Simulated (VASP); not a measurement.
# TiRh (Pm-3m) in VASP: a series of runs

Runs on TiRh. Level: r2SCAN. Tasks: relaxation of cell and atoms, single point.

Program: VASP 6.6.1. These are calculated values, not measurements. Logs are shortened: lines on timing, memory, paths and dates and some standing lists are left out, and cuts for length are marked.

## (1) The cell of the first run

The structure is cubic, space group Pm-3m (No. 221). The conventional cell has a = 3.115 Å, b = 3.115 Å, c = 3.115 Å, α = 90.00°, β = 90.00°, γ = 90.00°. Ti (site symmetry m-3m) has 8 Rh at 2.70 Å and 6 Ti at 3.12 Å within 3.6 Å. Within 3.6 Å of Rh (site symmetry m-3m) lie 8 Ti at 2.70 Å and 6 Rh at 3.12 Å.

## (2) Relaxation of cell and atoms, r2SCAN, target pressure 20 GPa, at which the enthalpy is minimised

POSCAR reads:

```
TiRh
1.0
    3.1152020000      0.0000000000      0.0000000000
    0.0000000000      3.1152020000      0.0000000000
    0.0000000000      0.0000000000      3.1152020000
Ti Rh
1 1
Direct
    0.5000000000      0.5000000000      0.5000000000
    0.0000000000      0.0000000000      0.0000000000
```

INCAR.step1 reads:

```
SYSTEM = TiRh
  ALGO = Normal
  EDIFF = 1E-5
  EDIFFG = -0.005
  ENCUT = 550
  GGA = PE
  GGA_COMPAT = .False.
  IBRION = 2
  ISIF = 3
  ISMEAR = -1
  LASPH = .True.
  LCHARG = .False.
  LREAL = .False.
  LWAVE = .True.
  NELM = 120
  NELMIN = 4
  NSW = 100
  PREC = Accurate
  SIGMA = 0.3
```

INCAR.step2 reads:

```
SYSTEM = TiRh
  ALGO = Normal
  EDIFF = 1E-7
  EDIFFG = -0.01
  ENCUT = 550
  GGA_COMPAT = .False.
  IBRION = 2
  ISIF = 3
  ISMEAR = -1
  ISTART = 1
  LASPH = .True.
  LCHARG = .False.
  LMIXTAU = .True.
  LREAL = .False.
  LWAVE = .False.
  METAGGA = R2SCAN
  NELM = 120
  NELMIN = 4
  NSW = 80
  PREC = Accurate
  PSTRESS = 200.0
  SIGMA = 0.3
```

KPOINTS reads:

```
k-points
0
Gamma
  6 6 6
  0 0 0
```

Potentials or basis: VASP PAW PBE potentials, release 64 (Ti_sv, Rh_pv).

The run is started by

```sh
$ cat potpaw_PBE.64/Ti_sv/POTCAR potpaw_PBE.64/Rh_pv/POTCAR > POTCAR
$ cp INCAR.step1 INCAR
$ mpirun -np 1 vasp_std > vasp.out
$ cp INCAR.step2 INCAR
$ mpirun -np 1 vasp_std > vasp.out
```

OUTCAR:

```text
SYSTEM = TiRh
   EDIFF = 1E-7
   EDIFFG = -0.01
   ENCUT = 550
   IBRION = 2
   ISIF = 3
   ISMEAR = -1
   ISTART = 1
   LASPH = .True.
   LREAL = .False.
   METAGGA = R2SCAN
   NELM = 120
   NELMIN = 4
   NSW = 80
   PREC = Accurate
   PSTRESS = 200.0

 ion  position               nearest neighbor table
   1  0.500  0.500  0.500-   2 2.70   2 2.70   2 2.70   2 2.70   2 2.70   2 2.70   2 2.70   2 2.70

   2  0.000  0.000  0.000-   1 2.70   1 2.70   1 2.70   1 2.70   1 2.70   1 2.70   1 2.70   1 2.70

  LATTYP: Found a simple cubic cell.
 ALAT       =     3.1152020000

  Lattice vectors:

 A1 = (   3.1152020000,   0.0000000000,   0.0000000000)
 A2 = (   0.0000000000,   3.1152020000,   0.0000000000)
 A3 = (   0.0000000000,   0.0000000000,   3.1152020000)

Analysis of symmetry for initial positions (statically):
=====================================================================
 Subroutine PRICEL returns:
 Original cell was already a primitive cell.

 Routine SETGRP: Setting up the symmetry group for a
 simple cubic supercell.

 Subroutine GETGRP returns: Found 48 space group operations
 (whereof 48 operations were pure point group operations)
 out of a pool of 48 trial point group operations.

The static configuration has the point symmetry O_h .

Analysis of symmetry for dynamics (positions and initial velocities):
=====================================================================
 Subroutine PRICEL returns:
 Original cell was already a primitive cell.

 Routine SETGRP: Setting up the symmetry group for a
 simple cubic supercell.

 Subroutine GETGRP returns: Found 48 space group operations
 (whereof 48 operations were pure point group operations)
 out of a pool of 48 trial point group operations.

The dynamic configuration has the point symmetry O_h .

 Subroutine INISYM returns: Found 48 space group operations
 (whereof 48 operations are pure point group operations),
 and found     1 'primitive' translations

----------------------------------------------------------------------------------------

                                     Primitive cell

  volume of cell :      30.2314

  direct lattice vectors                    reciprocal lattice vectors
     3.115202000  0.000000000  0.000000000     0.321006471  0.000000000  0.000000000
     0.000000000  3.115202000  0.000000000     0.000000000  0.321006471  0.000000000
     0.000000000  0.000000000  3.115202000     0.000000000  0.000000000  0.321006471

[... 64 lines left out ...]
   dimension x,y,z NGXF=    48 NGYF=   48 NGZF=   48
   ions per type =               1   1
   NGX,Y,Z   is equivalent  to a cutoff of  12.81, 12.81, 12.81 a.u.
   NGXF,Y,Z  is equivalent  to a cutoff of  25.62, 25.62, 25.62 a.u.
 SYSTEM =  TiRh
   PREC   = accura    normal or accurate (medium, high low for compatibility)
   ISTART =      1    job   : 0-new  1-cont  2-samecut
   ICHARG =      0    charge: 1-file 2-atom 10-const
   ISPIN  =      1    spin polarized calculation?
   LNONCOLLINEAR =      F non collinear calculations
   LSORBIT =      F    spin-orbit coupling
   LASPH  =      T    aspherical Exc in radial PAW
   ENCUT  =  550.0 eV  40.42 Ry    6.36 a.u.   5.96  5.96  5.96*2*pi/ulx,y,z
   NELM   =    120;   NELMIN=  4; NELMDL=  0     # of ELM steps
   EDIFF  = 0.1E-06   stopping-criterion for ELM
   LREAL  =      F    real-space projection
   EDIFFG = -.1E-01   stopping-criterion for IOM
   NSW    =     80    number of steps for IOM
   IBRION =      2    ionic relax: 0-MD 1-quasi-New 2-CG
   NFREE  =      1    steps in history (QN), initial steepest desc. (CG)
   ISIF   =      3    stress and relaxation
   ISYM   =      2    0-nonsym 1-usesym 2-fastsym
   POTIM  = 0.5000    time-step for ionic-motion
   TEBEG  =    0.0;   TEEND  =   0.0 temperature during run
   PSTRESS=  200.0 pullay stress
   NELECT =      27.0000    total number of electrons
   NUPDOWN=      -1.0000    fix difference up-down
   EMIN   =  10.00;   EMAX   =-10.00  energy-range for DOS
   EFERMI =   0.00;   METHOD = LEGACY
   ISMEAR =    -1;   SIGMA  =   0.30  broadening in eV -4-tet -1-fermi 0-gaus
   EFERMI_NEDOS =   21; number of points for ismear=-14 and -15
   IALGO  =     38    algorithm
   IMIX   =      4    mixing-type and parameters
     AMIX     =   0.40;   BMIX     =  1.00
     AMIX_MAG =   1.60;   BMIX_MAG =  1.00
  volume/ion in A,a.u.               =      15.12       102.01
  Fermi-wavevector in a.u.,A,eV,Ry     =   1.576558  2.979262 33.817746  2.485534
  Thomas-Fermi vector in A             =   2.677373
   LORBIT       =      0    0 simple, 1 ext, 2 COOP (PROOUT), +10 PAW based schemes
   METAGGA = R2SCAN    functional components
   LHFCALC =     F    Hartree Fock is set to
   AEXX    =    0.0000 exact exchange contribution
   IVDW    =     0    specifies the selected vdW correction
   LEPSILON=     F    determine dielectric tensor
   LRPA    =     F    only Hartree local field effects (RPA)
 conjugate gradient relaxation of ions
 non-spin polarized calculation
  energy-cutoff  :      550.00
  volume of cell :       30.23
 maximum number of plane-waves:       912
 NGX is ok and might be reduce to    24
   NGX = 11   NGY = 11   NGZ = 11

--------------------------------------- Ionic step        1  -------------------------------------------

 number of electron      27.0000005 magnetization

 Free energy of the ion-electron system (eV)
  ---------------------------------------------------
  ext. energy  EPLUGINS =         0.00000000
  ---------------------------------------------------
  free energy    TOTEN  =       -38.97683283 eV

  energy without entropy =      -38.34950474  energy(sigma->0) =      -38.66316879

------------------------ aborting loop because EDIFF is reached ----------------------------------------

  FORCE on cell =-STRESS in cart. coord.  units (eV):
  Direction    XX          YY          ZZ          XY          YZ          ZX
  --------------------------------------------------------------------------------------
  -------------------------------------------------------------------------------------
  Total       -0.3970427     -0.3970427     -0.3970427     -0.0000000     -0.0000000      0.0000000
  in kB      -21.0421015    -21.0421015    -21.0421015     -0.0000000     -0.0000000      0.0000000
  external PRESSURE =    -221.0421015 kB  Pullay stress =     200.0000000 kB
[... 139 lines left out ...]
--------------------------------------- Ionic step        5  -------------------------------------------

 number of electron      26.9999993 magnetization

 Free energy of the ion-electron system (eV)
  ---------------------------------------------------
  ext. energy  EPLUGINS =         0.00000000
  ---------------------------------------------------
  free energy    TOTEN  =       -38.83815634 eV

  energy without entropy =      -38.25557936  energy(sigma->0) =      -38.54686785

 E-fermi :  12.0412     XC(G=0): -14.4873

 val. band max:       11.9842628376   @ k =   0.5000   0.3333   0.1667
 cond. band min:      12.1152815750   @ k =   0.3333   0.1667   0.0000
 fundamental gap:      0.1310187374
 Fermi energy:        12.0412007199

 k-point     1 :       0.0000    0.0000    0.0000
  band No.  band energies     occupation
      1     -47.6469      2.00000
      2     -36.4200      2.00000
      3     -36.4200      2.00000
      4     -36.4200      2.00000
      5     -22.7251      2.00000
      6     -22.7251      2.00000
[... 422 lines left out ...]
  energy  without entropy=      -38.2555793603  energy(sigma->0) =      -38.54686785

  enthalpy is  TOTEN    =       -35.4090633838 eV   P V=        3.4290929546

 reached required accuracy - stopping structural energy minimisation
```

It took 4.3 min on 1 thread of Intel Xeon (Emerald Rapids), shared host; peak memory 0.16 GiB.

Results:

```yaml
Free_energy: -38.8382 eV
Relaxed_volume: 13.74 Å³/atom
Relaxed_cell: a = 3.017 Å, b = 3.017 Å, c = 3.017 Å, α = 90.00°, β = 90.00°, γ = 90.00°
Space_group_after_relaxing_to_0.1_Å: Pm-3m (No. 221)
Energy_change_on_relaxing_the_run_minimises_the_enthalpy: +69.3 meV/atom
Ionic_steps: 5
Pressure_after_relaxing: 20.0 GPa
Band_gap_on_the_k_mesh: zero (an odd number of electrons rules out a gap without spin polarisation)
```

Step by step:
```
step  energy change (eV)  largest force (eV/Å)  pressure (GPa)  volume (Å³)
   1              0.0000                0.0000           -2.10        30.23
   2              2.1899                0.0000          115.85        21.99
   3              0.1123                0.0000           17.81        27.69
   4              0.1322                0.0000           19.50        27.52
   5              0.1387                0.0000           20.00        27.47
```

Final structure:
```
CELL_PARAMETERS angstrom
3.01731 0.00000 0.00000
0.00000 3.01731 0.00000
0.00000 0.00000 3.01731
ATOMIC_POSITIONS crystal
Ti 0.50000 0.50000 0.50000
Rh 0.00000 0.00000 0.00000
```

Levels at points of the mesh, in eV from the Fermi level:
```csv
k point,band 11,band 12,band 13,band 14,band 15,band 16
"(0.00, 0.00, 0.00)",-2.69,-2.69,-2.69,1.11,1.11,3.04
"(0.50, 0.00, 0.00)",-3.07,-3.07,-1.97,-1.21,0.49,0.49
"(0.50, 0.50, 0.00)",-4.22,-0.85,0.14,0.83,0.83,1.58
"(0.50, 0.50, 0.50)",-1.98,-1.98,-1.98,-0.77,-0.77,3.08
```

Caveat: the cell is relaxed towards a set pressure, so the run minimises the enthalpy, not the energy; the highest band is partly filled, so the run has too few bands; so wide a smearing shifts energies and pressures; the PAW data sets were made with another functional, which shifts forces and pressure a little.

## (3) Single point, r2SCAN

This run uses another cell than the first one, of 14.22 Å³/atom.

POSCAR reads:

```
TiRh
1.0
    3.0522418180      0.0000000000      0.0000000000
    0.0000000000      3.0522418180      0.0000000000
    0.0000000000      0.0000000000      3.0522418180
Ti Rh
1 1
Direct
    0.5000000000      0.5000000000      0.5000000000
    0.0000000000      0.0000000000      0.0000000000
```

INCAR.step1 reads:

```
PREC = Accurate
ENCUT = 550
ISMEAR = -1
SIGMA = 0.3
LREAL = False
LASPH = True
NELM = 120
NBANDS = 20
GGA = PE
ALGO = Normal
EDIFF = 1E-5
LWAVE = True
LCHARG = False
GGA_COMPAT = False
```

INCAR.step2 reads:

```
PREC = Accurate
ENCUT = 550
EDIFF = 1E-6
ISMEAR = -1
SIGMA = 0.3
LREAL = False
LASPH = True
NELM = 120
ALGO = Normal
ISIF = 2
LWAVE = False
LCHARG = False
METAGGA = R2SCAN
LMIXTAU = True
NBANDS = 20
ISTART = 1
GGA_COMPAT = False
```

KPOINTS reads:

```
regular mesh
0
Gamma
  6 6 6
```

Potentials or basis: VASP PAW PBE potentials, release 64 (Ti_sv, Rh_pv).

The run is started by

```sh
$ cat potpaw_PBE.64/Ti_sv/POTCAR potpaw_PBE.64/Rh_pv/POTCAR > POTCAR
$ cp INCAR.step1 INCAR
$ mpirun -np 1 vasp_std > vasp.out
$ cp INCAR.step2 INCAR
$ mpirun -np 1 vasp_std > vasp.out
```

It took 53 s on 1 thread of Intel Xeon (Emerald Rapids), shared host; peak memory 0.15 GiB.

Results (log left out):

```yaml
Free_energy: -38.9298 eV
Pressure: 11.1 GPa
Band_gap_on_the_k_mesh: zero (an odd number of electrons rules out a gap without spin polarisation)
```

Levels at points of the mesh, in eV from the Fermi level:
```tsv
k point	band 11	band 12	band 13	band 14	band 15	band 16
(0.00, 0.00, 0.00)	-2.57	-2.57	-2.57	1.09	1.09	2.91
(0.50, 0.00, 0.00)	-2.94	-2.94	-1.89	-1.09	0.50	0.50
(0.50, 0.50, 0.00)	-4.02	-0.82	0.13	0.77	0.77	1.54
(0.50, 0.50, 0.50)	-1.89	-1.89	-1.89	-0.74	-0.74	2.96
```

Caveat: the cell stands under pressure; so wide a smearing shifts energies and pressures; the PAW data sets were made with another functional, which shifts forces and pressure a little.

## (4) Single point, r2SCAN

This run uses another cell than the first one, of 13.23 Å³/atom.

POSCAR reads:

```
TiRh
1.0
    2.9796263925      0.0000000000      0.0000000000
    0.0000000000      2.9796263925      0.0000000000
    0.0000000000      0.0000000000      2.9796263925
Ti Rh
1 1
Direct
    0.5000000000      0.5000000000      0.5000000000
    0.0000000000      0.0000000000      0.0000000000
```

INCAR.step1 reads:

```
PREC     = Accurate       # precision mode
ENCUT    = 550            # plane-wave cutoff, eV
ISMEAR   = -1             # smearing method
SIGMA    = 0.3            # smearing width, eV
LREAL    = False          # projectors in reciprocal space
LASPH    = True           # aspherical terms in the spheres
NELM     = 120            # most SCF steps
NBANDS   = 20             # bands
GGA      = PE             # functional
ALGO     = Normal         # electronic algorithm
EDIFF    = 1E-5           # SCF threshold, eV
LWAVE    = True           # write WAVECAR
LCHARG   = False          # write CHGCAR
GGA_COMPAT= False
```

INCAR.step2 reads:

```
PREC     = Accurate       # precision mode
ENCUT    = 550            # plane-wave cutoff, eV
EDIFF    = 1E-6           # SCF threshold, eV
ISMEAR   = -1             # smearing method
SIGMA    = 0.3            # smearing width, eV
LREAL    = False          # projectors in reciprocal space
LASPH    = True           # aspherical terms in the spheres
NELM     = 120            # most SCF steps
ALGO     = Normal         # electronic algorithm
ISIF     = 2              # what is computed and relaxed
LWAVE    = False          # write WAVECAR
LCHARG   = False          # write CHGCAR
METAGGA  = R2SCAN         # meta-GGA
LMIXTAU  = True         
NBANDS   = 20             # bands
ISTART   = 1            
GGA_COMPAT= False
```

KPOINTS is that of step 3.

The run is started by

```sh
$ cat potpaw_PBE.64/Ti_sv/POTCAR potpaw_PBE.64/Rh_pv/POTCAR > POTCAR
$ cp INCAR.step1 INCAR
$ mpirun -np 1 vasp_std > vasp.out
$ cp INCAR.step2 INCAR
$ mpirun -np 1 vasp_std > vasp.out
```

Wall time 38 s (1 thread of Intel Xeon 8481C, shared host); peak memory 0.15 GiB.

The run converged. Its results:

```yaml
Free_energy: -38.6734 eV
Pressure: 31.6 GPa
Band_gap_on_the_k_mesh: zero (an odd number of electrons rules out a gap without spin polarisation)
```

Levels at points of the mesh, in eV from the Fermi level:
| k point | band 9 | band 10 | band 11 | band 12 | band 13 | band 14 | band 15 | band 16 | band 17 | band 18 |
| --- | --- | --- | --- | --- | --- | --- | --- | --- | --- | --- |
| (0.00, 0.00, 0.00) | -6.41 | -6.41 | -2.83 | -2.83 | -2.83 | 1.14 | 1.14 | 3.18 | 3.18 | 3.18 |
| (0.50, 0.00, 0.00) | -4.90 | -3.90 | -3.22 | -3.22 | -2.07 | -1.35 | 0.48 | 0.48 | 0.90 | 1.99 |
| (0.50, 0.50, 0.00) | -6.14 | -4.44 | -4.44 | -0.88 | 0.15 | 0.91 | 0.91 | 1.63 | 3.11 | 3.49 |
| (0.50, 0.50, 0.50) | -4.85 | -4.85 | -2.09 | -2.09 | -2.09 | -0.80 | -0.80 | 3.20 | 3.20 | 9.96 |

Caveat: the cell stands under pressure; so wide a smearing shifts energies and pressures; the PAW data sets were made with another functional, which shifts forces and pressure a little.

## (5) Summary

```csv
task,cell,gap on the mesh (eV),pressure (GPa)
relaxation of cell and atoms,"relaxed to 20 GPa from a = 3.115 Å, 2 atoms",none,20.0
single point,"a = 3.052 Å, 2 atoms",none,11.1
single point,"a = 2.980 Å, 2 atoms",none,31.6
```

Alike in all rows: level r2SCAN; potentials or basis VASP PAW PBE potentials, release 64 (Ti_sv, Rh_pv); no spin polarisation; k mesh 6 × 6 × 6; cutoff (eV) 550; smearing fermi-dirac 0.3 eV.

Caveats: so wide a smearing shifts energies and pressures; the PAW data sets were made with another functional, which shifts forces and pressure a little; the cell stands under pressure (at least some runs); the cell is relaxed towards a set pressure, so the run minimises the enthalpy, not the energy (at least some runs); the highest band is partly filled, so the run has too few bands (at least some runs).

Total energies depend on the potentials used, so only differences within one code and one set of settings carry meaning.

The gap in the log of VASP goes by the Fermi energy; the results here count the filled bands.